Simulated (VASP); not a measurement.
Set up this calculation in VASP 6.6.1, as the native input.

```yaml
Task: single point
Functional: PBEsol
Potentials_or_basis: VASP PAW PBE potentials, release 64 (Li_sv, Rh_sv_GW)
Cutoff: 880 eV
k_mesh: 18 × 18 × 10
Occupations: gaussian, width 0.1 eV
Spin: no spin polarisation
Dipole_correction: no
Further_INCAR_settings: ALGO = Normal; EDIFF = 1e-06; NBANDS = 17
```

The structure of LiRh lies in POSCAR:

```
LiRh
1.0
    2.7831968970      0.0000000000      0.0000000000
   -1.3915984485      2.4103192166      0.0000000000
    0.0000000000      0.0000000000      4.1702601535
Li Rh
1 1
Direct
    0.0000000000      0.0000000000      0.5000000000
    0.6666666667      0.3333333333      0.0000000000
```

This cell differs from its parent crystal: biaxial strain in the a-b plane: +6.0 %.

One way to write it, as run:

INCAR

```
SYSTEM = LiRh
ALGO = Normal
EDIFF = 1E-6
ENCUT = 880
GGA = PS
GGA_COMPAT = .FALSE.
ISIF = 2
ISMEAR = 0
LASPH = .TRUE.
LCHARG = .TRUE.
LELF = .TRUE.
LREAL = .FALSE.
LVHAR = .TRUE.
LWAVE = .FALSE.
NBANDS = 17
NELM = 120
PREC = Accurate
SIGMA = 0.1
```

KPOINTS

```
k-points
0
G
  18 18 10
  0 0 0
```

Potentials or basis: VASP PAW PBE potentials, release 64 (Li_sv, Rh_sv_GW).

Command:

```bash
$ cat potpaw_PBE.64/Li_sv/POTCAR potpaw_PBE.64/Rh_sv_GW/POTCAR > POTCAR
$ mpirun -np 1 vasp_std > vasp.out
```

It gave:

- Pressure: -10.7 GPa
- Band gap on the k mesh: zero (bands 10 and 11 overlap by 1.46 eV)

Caveat: the cell differs from its parent crystal (biaxial strain in the a-b plane: +6.0 %); the stress differs along the axes, from -17 to 2 GPa; the PAW data sets were made with another functional, which shifts forces and pressure a little.

It took 2.8 min on 1 thread of Intel(R) Xeon(R) Platinum 8259CL CPU @ 2.50GHz (Skylake/Cascade Lake) (shared host), peak memory 0.41 GiB.
